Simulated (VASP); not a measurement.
# Au: convergence, band structure

Au, Fm-3m (no. 225), 1 atom in the cell. RevPBE; PAW potentials Au (PBE set). VASP 6.6.1.

Wanted: band energies at the path's corners within 0.02 eV.

What the run is for: bands; Accuracy asked: standard; Route: KPOINTS_OPT.

Band energies at the path's corners: counted from the Fermi level of the mesh, whose own shifts they hold.

POSCAR:
```
Au
1.0
    0.0000000000      2.0350000000      2.0350000000
    2.0350000000      0.0000000000      2.0350000000
    2.0350000000      2.0350000000      0.0000000000
Au
1
Direct
    0.0000000000      0.0000000000      0.0000000000
```

The series start from Plane-wave cutoff (eV): 260; Smearing width (eV): 0.1; k-point mesh: 13 × 13 × 13; Electronic threshold (eV): 1e-6; Precision mode (PREC): Accurate; Bands in all (NBANDS): 20; Aspherical gradient terms in the spheres (LASPH): yes; Highest l that the mixer handles (LMAXMIX): 4. Each series keeps the choices made before it, and each single choice may use up half of a tolerance.

## Plane-wave cutoff (eV)

| Plane-wave cutoff (eV) | Band energies at the path's corners, largest deviation (eV) | Time (s) |
|---|---|---|
| 180 | 0.230 | 5.6 |
| 230 | 0.026 | 6.6 |
| 260 | 0.011 | 9.4 |
| 300 | 0.009 | 9.7 |
| 370 | 0.001 | 18 |
| 460 (reference) | 0.000 | 21 |

Chosen: 300, the loosest value from which every tighter one stays within half of the tolerance.

## Smearing width (eV)

| Smearing width (eV) | Band energies at the path's corners, largest deviation (eV) | Time (s) |
|---|---|---|
| 0.4 | 0.031 | 9.1 |
| 0.3 | 0.041 | 8.5 |
| 0.2 | 0.022 | 9.0 |
| 0.15 | 0.005 | 10 |
| 0.1 | 0.003 | 9.7 |
| 0.05 (reference) | 0.000 | 9.3 |

Chosen: 0.15.

These runs use the 13 × 13 × 13 mesh.

## k-point mesh

| k-point mesh | Band energies at the path's corners, largest deviation (eV) | Time (s) |
|---|---|---|
| 5 × 5 × 5 | 1.270 | 4.9 |
| 6 × 6 × 6 | 0.051 | 6.5 |
| 8 × 8 × 8 | 0.037 | 5.6 |
| 10 × 10 × 10 | 0.004 | 7.1 |
| 13 × 13 × 13 | 0.109 | 10 |
| 15 × 15 × 15 | 0.214 | 11 |
| 18 × 18 × 18 (reference) | 0.000 | 14 |

Chosen: 18 × 18 × 18; the next looser run is off by more than half of the tolerance, so convergence isn't shown beyond this value.

## Electronic threshold (eV)

| Electronic threshold (eV) | Band energies at the path's corners, largest deviation (eV) | Time (s) |
|---|---|---|
| 0.001 | 0.001 | 11 |
| 0.0001 | 0.001 | 14 |
| 1e-5 | 0.000 | 17 |
| 1e-6 | 0.000 | 14 |
| 1e-7 (reference) | 0.000 | 15 |

Chosen: 0.001.

## Precision mode (PREC)

| Precision mode (PREC) | Band energies at the path's corners, largest deviation (eV) | Time (s) |
|---|---|---|
| SingleN | 0.002 | 7.6 |
| Normal | 0.000 | 8.3 |
| Accurate (reference) | 0.000 | 11 |

Chosen: SingleN.

## Bands in all (NBANDS)

| Bands in all (NBANDS) | Band energies at the path's corners, largest deviation (eV) | Time (s) |
|---|---|---|
| 11 | 0.000 | 4.5 |
| 12 | 0.000 | 4.6 |
| 13 | 0.000 | 5.0 |
| 15 | 0.000 | 6.7 |
| 20 | 0.000 | 7.6 |
| 30 (reference) | 0.000 | 9.6 |

Chosen: 11.

## Aspherical gradient terms in the spheres (LASPH)

| Aspherical gradient terms in the spheres (LASPH) | Band energies at the path's corners, largest deviation (eV) | Time (s) |
|---|---|---|
| no | 0.002 | 3.7 |
| yes (reference) | 0.000 | 4.5 |

Chosen: no.

## Highest l that the mixer handles (LMAXMIX)

| Highest l that the mixer handles (LMAXMIX) | Band energies at the path's corners, largest deviation (eV) | Time (s) |
|---|---|---|
| 2 | 0.000 | 4.0 |
| 4 | 0.000 | 3.7 |
| 6 (reference) | 0.000 | 4.6 |

Chosen: 2.

## All choices together

| Input | Band energies at the path's corners, largest deviation (eV) | Time (s) |
|---|---|---|
| the program's defaults (naive) | 0.071 | 2.7 |
| chosen settings | 0.010 | 4.0 |
| reference settings throughout | 0.000 | 51 |

The chosen settings stay within the tolerance of the reference run, but the reference itself isn't shown to be converged in: k-point mesh.

## The input

INCAR:
```
GGA = RE ; ISMEAR = 1
SIGMA = 0.15 ; LWAVE = F
LCHARG = F ; NBANDS = 11
PREC = SingleN ; LASPH = F
LREAL = F ; ALGO = Normal
EDIFF = 0.001 ; NELM = 120
GGA_COMPAT = F ; ENCUT = 300
LMAXMIX = 2
```

KPOINTS:
```
Automatic mesh
0
Gamma
  18 18 18
  0 0 0
```

KPOINTS_OPT:
```
path GXWKGLUWLK,UX
12
line-mode
reciprocal
 0.0000000000  0.0000000000  0.0000000000  G
 0.5000000000  0.0000000000  0.5000000000  X

 0.5000000000  0.0000000000  0.5000000000  X
 0.5000000000  0.2500000000  0.7500000000  W

 0.5000000000  0.2500000000  0.7500000000  W
 0.3750000000  0.3750000000  0.7500000000  K

 0.3750000000  0.3750000000  0.7500000000  K
 0.0000000000  0.0000000000  0.0000000000  G

 0.0000000000  0.0000000000  0.0000000000  G
 0.5000000000  0.5000000000  0.5000000000  L

 0.5000000000  0.5000000000  0.5000000000  L
 0.6250000000  0.2500000000  0.6250000000  U

 0.6250000000  0.2500000000  0.6250000000  U
 0.5000000000  0.2500000000  0.7500000000  W

 0.5000000000  0.2500000000  0.7500000000  W
 0.5000000000  0.5000000000  0.5000000000  L

 0.5000000000  0.5000000000  0.5000000000  L
 0.3750000000  0.3750000000  0.7500000000  K

 0.6250000000  0.2500000000  0.6250000000  U
 0.5000000000  0.0000000000  0.5000000000  X
```

Commands:
```
cat potpaw_PBE.64/Au/POTCAR > POTCAR
mpirun -np 1 vasp_std > vasp.out
```

Limits: Spin-orbit coupling is off, though it shifts bands of the heavy elements by a tenth of an eV or more.

The chosen input took VASP 6.6.1 4.0 s on 1 core (Intel Xeon Platinum 8488C (Sapphire Rapids)), a shared host.

## An input that fails: fixed density asked without a density file (and a path of k points in place of the mesh)

VASP's message: ERROR: charge density could not be read from file CHGCAR for ICHARG>10.

Changes against the starting input:
```
- NELM = 120
+ NELM = 57
+ ICHARG = 11
```
